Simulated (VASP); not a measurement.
# Ti3Be (I4/mmm) in VASP: a series of runs

Ti3Be is run at these levels: BLYP, LDA, PBEsol; tasks: single point.

Everything below comes from runs of VASP 6.6.1. Logs are shortened: lines on timing, memory, paths and dates and some standing lists are left out, and cuts for length are marked.

### Step 1. The cell of the first run

The structure is tetragonal, space group I4/mmm (No. 139). The conventional cell has a = 3.850 Å, b = 3.850 Å, c = 8.026 Å, α = 90.00°, β = 90.00°, γ = 90.00°. Within 3.6 Å of Ti (site symmetry -4m2) lie 8 Ti at 2.72 to 2.78 Å and 4 Be at 2.78 Å. Ti (site symmetry 4/mmm) has 4 Be at 2.72 Å and 8 Ti at 2.78 Å within 3.6 Å. Be (site symmetry 4/mmm) has 12 Ti at 2.72 to 2.78 Å within 3.6 Å.

### Step 2. Single point, BLYP

Input file INCAR:

```
PREC = Accurate
ENCUT = 520
EDIFF = 1E-7
ISMEAR = -1
SIGMA = 0.15
LREAL = F
LASPH = T
NELM = 100
ALGO = Normal
ISIF = 2
LWAVE = F
LCHARG = F
GGA = B5
ALDAX = 1.0
AGGAX = 1.0
AGGAC = 1.0
ALDAC = 0.0
NBANDS = 27
```

Input file KPOINTS:

```
regular mesh
0
Gamma
  8 8 8
```

Input file POSCAR:

```
Ti3Be
1.0
   -1.9252150000      1.9252150000      4.0129940000
    1.9252150000     -1.9252150000      4.0129940000
    1.9252150000      1.9252150000     -4.0129940000
Ti Be
3 1
Direct
    0.7500000000      0.2500000000      0.5000000000
    0.2500000000      0.7500000000      0.5000000000
    0.5000000000      0.5000000000      0.0000000000
    0.0000000000      0.0000000000      0.0000000000
```

Potentials or basis: VASP PAW PBE potentials, release 64 (Ti_sv, Be).

On the command line:

```console
$ cat potpaw_PBE.64/Ti_sv/POTCAR potpaw_PBE.64/Be/POTCAR > POTCAR
$ mpirun -np 1 vasp_std > vasp.out
```

OUTCAR:

```text
PREC = Accurate
   ENCUT = 520
   EDIFF = 1E-7
   ISMEAR = -1
   LREAL = F
   LASPH = T
   NELM = 100
   ISIF = 2
   GGA = B5

 ion  position               nearest neighbor table
   1  0.750  0.250  0.500-   2 2.72   2 2.72   2 2.72   2 2.72   3 2.78   3 2.78   3 2.78   3 2.78

   2  0.250  0.750  0.500-   1 2.72   1 2.72   1 2.72   1 2.72   3 2.78   3 2.78   3 2.78   3 2.78

   3  0.500  0.500  0.000-   2 2.78   1 2.78   1 2.78   2 2.78   1 2.78   2 2.78   2 2.78   1 2.78

   4  0.000  0.000  0.000-

  LATTYP: Found a body centered tetragonal cell.
 ALAT       =     3.8504300000
 C/A-ratio  =     2.0844394003

  Lattice vectors:

 A1 = (  -1.9252150000,   1.9252150000,   4.0129940000)
 A2 = (   1.9252150000,  -1.9252150000,   4.0129940000)
 A3 = (   1.9252150000,   1.9252150000,  -4.0129940000)

Analysis of symmetry for initial positions (statically):
=====================================================================
 Subroutine PRICEL returns:
 Original cell was already a primitive cell.

 Routine SETGRP: Setting up the symmetry group for a
 body centered tetragonal supercell.

 Subroutine GETGRP returns: Found 16 space group operations
 (whereof 16 operations were pure point group operations)
 out of a pool of 16 trial point group operations.

The static configuration has the point symmetry D_4h.

Analysis of symmetry for dynamics (positions and initial velocities):
=====================================================================
 Subroutine PRICEL returns:
 Original cell was already a primitive cell.

 Routine SETGRP: Setting up the symmetry group for a
 body centered tetragonal supercell.

 Subroutine GETGRP returns: Found 16 space group operations
 (whereof 16 operations were pure point group operations)
 out of a pool of 16 trial point group operations.

The dynamic configuration has the point symmetry D_4h.

 Subroutine INISYM returns: Found 16 space group operations
 (whereof 16 operations are pure point group operations),
 and found     1 'primitive' translations

----------------------------------------------------------------------------------------

                                     Primitive cell

  volume of cell :      59.4959

  direct lattice vectors                    reciprocal lattice vectors
    -1.925215000  1.925215000  4.012994000     0.000000000  0.259711253  0.124595252
     1.925215000 -1.925215000  4.012994000     0.259711253  0.000000000  0.124595252
     1.925215000  1.925215000 -4.012994000     0.259711253  0.259711253  0.000000000

  length of vectors
     4.849435682  4.849435682  4.849435682     0.288051926  0.288051926  0.367287176

  position of ions in fractional coordinates (direct lattice)
     0.750000000  0.250000000  0.500000000
     0.250000000  0.750000000  0.500000000
     0.500000000  0.500000000  0.000000000
     0.000000000  0.000000000  0.000000000

  ion indices of the primitive-cell ions
   primitive index   ion index
                 1           1
                 2           2
                 3           3
                 4           4

----------------------------------------------------------------------------------------

 KPOINTS: regular mesh

Automatic generation of k-mesh.
 Grid dimensions read from file:
 generate k-points for:    8    8    8

 Generating k-lattice:

  Cartesian coordinates                     Fractional coordinates (reciprocal lattice)
     0.000000000  0.032463907  0.015574407     0.125000000  0.000000000  0.000000000
     0.032463907  0.000000000  0.015574407     0.000000000  0.125000000  0.000000000
     0.032463907  0.032463907  0.000000000     0.000000000  0.000000000  0.125000000

  Length of vectors
     0.036006491  0.036006491  0.045910897

  Shift w.r.t. Gamma in fractional coordinates (k-lattice)
     0.000000000  0.000000000  0.000000000

 Subroutine IBZKPT returns following result:
 ===========================================

 Found     59 irreducible k-points:

 Following reciprocal coordinates:
            Coordinates               Weight
  0.000000  0.000000  0.000000      1.000000
  0.125000  0.000000 -0.000000      8.000000
  0.250000  0.000000 -0.000000      8.000000
  0.375000  0.000000 -0.000000      8.000000
  0.500000  0.000000 -0.000000      4.000000
  0.125000  0.125000 -0.000000      8.000000
[... 16 lines left out ...]
  0.250000  0.125000  0.125000     16.000000
  0.375000  0.125000  0.125000      8.000000
 [... further k-points ...]
   k-points           NKPTS =     59   k-points in BZ     NKDIM =     59   number of bands    NBANDS=     27
   number of dos      NEDOS =    301   number of ions     NIONS =      4
   total plane-waves  NPLWV =  46656
   dimension x,y,z NGX =    36 NGY =   36 NGZ =   36
   dimension x,y,z NGXF=    72 NGYF=   72 NGZF=   72
   ions per type =               3   1
   NGX,Y,Z   is equivalent  to a cutoff of  12.34, 12.34, 12.34 a.u.
   NGXF,Y,Z  is equivalent  to a cutoff of  24.68, 24.68, 24.68 a.u.
 SYSTEM =  unknown system
   PREC   = accura    normal or accurate (medium, high low for compatibility)
   ISTART =      0    job   : 0-new  1-cont  2-samecut
   ICHARG =      2    charge: 1-file 2-atom 10-const
   ISPIN  =      1    spin polarized calculation?
   LNONCOLLINEAR =      F non collinear calculations
   LSORBIT =      F    spin-orbit coupling
   LASPH  =      T    aspherical Exc in radial PAW
   ENCUT  =  520.0 eV  38.22 Ry    6.18 a.u.   9.02  9.02  9.02*2*pi/ulx,y,z
   NELM   =    100;   NELMIN=  2; NELMDL= -5     # of ELM steps
   EDIFF  = 0.1E-06   stopping-criterion for ELM
   LREAL  =      F    real-space projection
   EDIFFG = 0.1E-05   stopping-criterion for IOM
   NSW    =      0    number of steps for IOM
   IBRION =     -1    ionic relax: 0-MD 1-quasi-New 2-CG
   NFREE  =      0    steps in history (QN), initial steepest desc. (CG)
   ISIF   =      2    stress and relaxation
   ISYM   =      2    0-nonsym 1-usesym 2-fastsym
   POTIM  = 0.5000    time-step for ionic-motion
   TEBEG  =    0.0;   TEEND  =   0.0 temperature during run
   PSTRESS=    0.0 pullay stress
   NELECT =      38.0000    total number of electrons
   NUPDOWN=      -1.0000    fix difference up-down
   EMIN   =  10.00;   EMAX   =-10.00  energy-range for DOS
   EFERMI =   0.00;   METHOD = LEGACY
   ISMEAR =    -1;   SIGMA  =   0.15  broadening in eV -4-tet -1-fermi 0-gaus
   EFERMI_NEDOS =   21; number of points for ismear=-14 and -15
   IALGO  =     38    algorithm
   IMIX   =      4    mixing-type and parameters
     AMIX     =   0.40;   BMIX     =  1.00
     AMIX_MAG =   1.60;   BMIX_MAG =  1.00
  volume/ion in A,a.u.               =      14.87       100.37
  Fermi-wavevector in a.u.,A,eV,Ry     =   1.409853  2.664235 27.044087  1.987684
  Thomas-Fermi vector in A             =   2.531866
   LORBIT       =      0    0 simple, 1 ext, 2 COOP (PROOUT), +10 PAW based schemes
   GGA     = B5    functional components
   LHFCALC =     F    Hartree Fock is set to
   AEXX    =    0.0000 exact exchange contribution
   IVDW    =     0    specifies the selected vdW correction
   LEPSILON=     F    determine dielectric tensor
   LRPA    =     F    only Hartree local field effects (RPA)
 non-spin polarized calculation
  energy-cutoff  :      520.00
  volume of cell :       59.50
 maximum number of plane-waves:      1611
   NGX = 19   NGY = 19   NGZ = 19

 number of electron      37.9999996 magnetization

 Free energy of the ion-electron system (eV)
  ---------------------------------------------------
  ext. energy  EPLUGINS =         0.00000000
  ---------------------------------------------------
  free energy    TOTEN  =       -23.56180445 eV

  energy without entropy =      -23.25935636  energy(sigma->0) =      -23.41058041

 E-fermi :   8.3397     XC(G=0): -10.8706

 val. band max:        8.3124932091   @ k =   0.2500   0.2500  -0.0000
 cond. band min:       8.3398191105   @ k =  -0.3750   0.2500   0.0000
 fundamental gap:      0.0273259014
 Fermi energy:         8.3397285592

 k-point     1 :       0.0000    0.0000    0.0000
  band No.  band energies     occupation
      1     -47.9679      2.00000
      2     -47.7635      2.00000
      3     -47.7193      2.00000
      4     -24.6427      2.00000
      5     -24.5197      2.00000
      6     -24.5197      2.00000
[... 19 lines left out ...]
     26      11.4043      0.00000
     27      11.4043      0.00000

 k-point     2 :       0.1250    0.0000   -0.0000
  band No.  band energies     occupation
      1     -47.9583      2.00000
      2     -47.7663      2.00000
      3     -47.7259      2.00000
      4     -24.6399      2.00000
      5     -24.5068      2.00000
      6     -24.4987      2.00000
[... 19 lines left out ...]
     26      11.2654      0.00000
     27      11.8162      0.00000

 k-point     3 :       0.2500    0.0000   -0.0000
  band No.  band energies     occupation
      1     -47.9319      2.00000
      2     -47.7743      2.00000
      3     -47.7441      2.00000
      4     -24.6158      2.00000
      5     -24.4847      2.00000
      6     -24.4741      2.00000
[... 19 lines left out ...]
     26      11.0482      0.00000
     27      11.4904      0.00000

 k-point     4 :       0.3750    0.0000   -0.0000
  band No.  band energies     occupation
      1     -47.8961      2.00000
      2     -47.7901      2.00000
      3     -47.7637      2.00000
      4     -24.5771      2.00000
      5     -24.4836      2.00000
      6     -24.4404      2.00000
[... 19 lines left out ...]
     26      10.8224      0.00000
     27      11.0328      0.00000

 k-point     5 :       0.5000    0.0000   -0.0000
  band No.  band energies     occupation
      1     -47.8730      2.00000
      2     -47.8068      2.00000
      3     -47.7699      2.00000
      4     -24.5681      2.00000
      5     -24.4507      2.00000
      6     -24.4267      2.00000
[... 19 lines left out ...]
     26      10.5503      0.00000
     27      10.6955      0.00000

 k-point     6 :       0.1250    0.1250   -0.0000
  band No.  band energies     occupation
      1     -47.9459      2.00000
      2     -47.7725      2.00000
      3     -47.7320      2.00000
      4     -24.6376      2.00000
      5     -24.5280      2.00000
      6     -24.4738      2.00000
[... 444 lines left out ...]
      1     -47.8355      2.00000
      2     -47.8057      2.00000
      3     -47.8050      2.00000
      4     -24.7724      2.00000
      5     -24.6134      2.00000
      6     -24.5859      2.00000
[... 19 lines left out ...]
     26      10.8587      0.00000
     27      11.2292      0.00000

 k-point    22 :       0.1250    0.1250    0.1250
  band No.  band energies     occupation
      1     -47.9079      2.00000
      2     -47.7786      2.00000
      3     -47.7625      2.00000
      4     -24.6893      2.00000
      5     -24.4911      2.00000
      6     -24.4776      2.00000
[... 19 lines left out ...]
     26      11.0488      0.00000
     27      11.1762      0.00000

 k-point    23 :       0.2500    0.1250    0.1250
  band No.  band energies     occupation
      1     -47.8782      2.00000
      2     -47.7920      2.00000
      3     -47.7782      2.00000
      4     -24.6871      2.00000
      5     -24.5235      2.00000
      6     -24.4951      2.00000
[... 19 lines left out ...]
     26      10.9866      0.00000
     27      11.3262      0.00000

 k-point    24 :       0.3750    0.1250    0.1250
  band No.  band energies     occupation
      1     -47.8589      2.00000
      2     -47.8061      2.00000
      3     -47.7830      2.00000
      4     -24.6706      2.00000
      5     -24.5451      2.00000
      6     -24.5109      2.00000
[... 19 lines left out ...]
     26      10.9330      0.00000
     27      11.3145      0.00000

 [... further k-points ...]

------------------------ aborting loop because EDIFF is reached ----------------------------------------

  FORCE on cell =-STRESS in cart. coord.  units (eV):
  Direction    XX          YY          ZZ          XY          YZ          ZX
  --------------------------------------------------------------------------------------
  -------------------------------------------------------------------------------------
  Total        1.2476072      1.2476072      1.5919155      0.0000000     -0.0000000      0.0000000
  in kB       33.5970757     33.5970757     42.8690250      0.0000000     -0.0000000      0.0000000
  external PRESSURE =      36.6877254 kB  Pullay stress =       0.0000000 kB

 VOLUME and BASIS-vectors are now :
 -----------------------------------------------------------------------------
  energy-cutoff  :      520.00
  volume of cell :       59.50
      direct lattice vectors                 reciprocal lattice vectors
    -1.925215000  1.925215000  4.012994000     0.000000000  0.259711253  0.124595252
     1.925215000 -1.925215000  4.012994000     0.259711253  0.000000000  0.124595252
     1.925215000  1.925215000 -4.012994000     0.259711253  0.259711253  0.000000000

 POSITION                                       TOTAL-FORCE (eV/Angst)
 -----------------------------------------------------------------------------------
     -0.00000      1.92522      2.00650        -0.000000      0.000000     -0.000000
      1.92522     -0.00000      2.00650         0.000000      0.000000      0.000000
      0.00000      0.00000      4.01299         0.000000     -0.000000     -0.000000
      0.00000      0.00000      0.00000         0.000000     -0.000000     -0.000000
 -----------------------------------------------------------------------------------
    total drift:                               -0.000000      0.000000     -0.000000

  FREE ENERGIE OF THE ION-ELECTRON SYSTEM (eV)
  ---------------------------------------------------
  free  energy   TOTEN  =       -23.5618044504 eV

  energy  without entropy=      -23.2593563634  energy(sigma->0) =      -23.41058041
```

Run time: 4.7 min. Hardware: 1 thread of AMD EPYC 7R43 (Zen 3), shared host; peak memory 0.21 GiB.

Results:

```
Free energy            : -23.5618 eV
Pressure               : 3.7 GPa
Band gap on the k mesh : zero (bands 19 and 20 overlap by 0.36 eV)
```

Caveat: the cell stands under pressure; the PAW data sets were made with another functional, which shifts forces and pressure a little.

### Step 3. Single point, LDA

Input file INCAR:

```
PREC = Accurate ; ENCUT = 520
EDIFF = 1E-6 ; ISMEAR = -1
SIGMA = 0.15 ; LREAL = False
LASPH = True ; NELM = 100
ALGO = Normal ; ISIF = 2
LWAVE = False ; LCHARG = True
GGA = CA ; LELF = True
LVHAR = True ; NBANDS = 27
```

KPOINTS is that of step 2.

POSCAR is that of step 2.

Potentials or basis: VASP PAW LDA potentials, release 64 (Ti_sv, Be).

On the command line:

```console
$ cat potpaw_LDA.64/Ti_sv/POTCAR potpaw_LDA.64/Be/POTCAR > POTCAR
$ mpirun -np 1 vasp_std > vasp.out
```

Wall time 3.4 min (1 thread of AMD EPYC 7R43 (Zen 3), shared host); peak memory 0.17 GiB.

Results (log left out):

```
Free energy            : -29.9984 eV
Pressure               : -7.1 GPa
Band gap on the k mesh : zero (bands 19 and 20 overlap by 0.34 eV)
```

Stress tensor (GPa, compression positive):
```
-7.38  0.00  0.00
 0.00 -7.38  0.00
 0.00  0.00 -6.42
```

Levels at points of the mesh, in eV from the Fermi level:
```tsv
k point	band 17	band 18	band 19	band 20	band 21	band 22
(0.00, 0.00, 0.00)	-0.88	-0.88	0.01	0.48	0.48	1.76
(0.50, 0.00, 0.00)	-1.03	-0.44	-0.35	0.85	0.87	1.00
(0.50, 0.50, 0.00)	-1.11	-0.34	-0.11	0.41	0.81	0.86
(0.50, 0.50, 0.50)	-1.12	-1.12	-0.76	0.95	1.51	1.76
```

Caveat: the cell stands under tension.

(Part 1 of 2 ends here.)
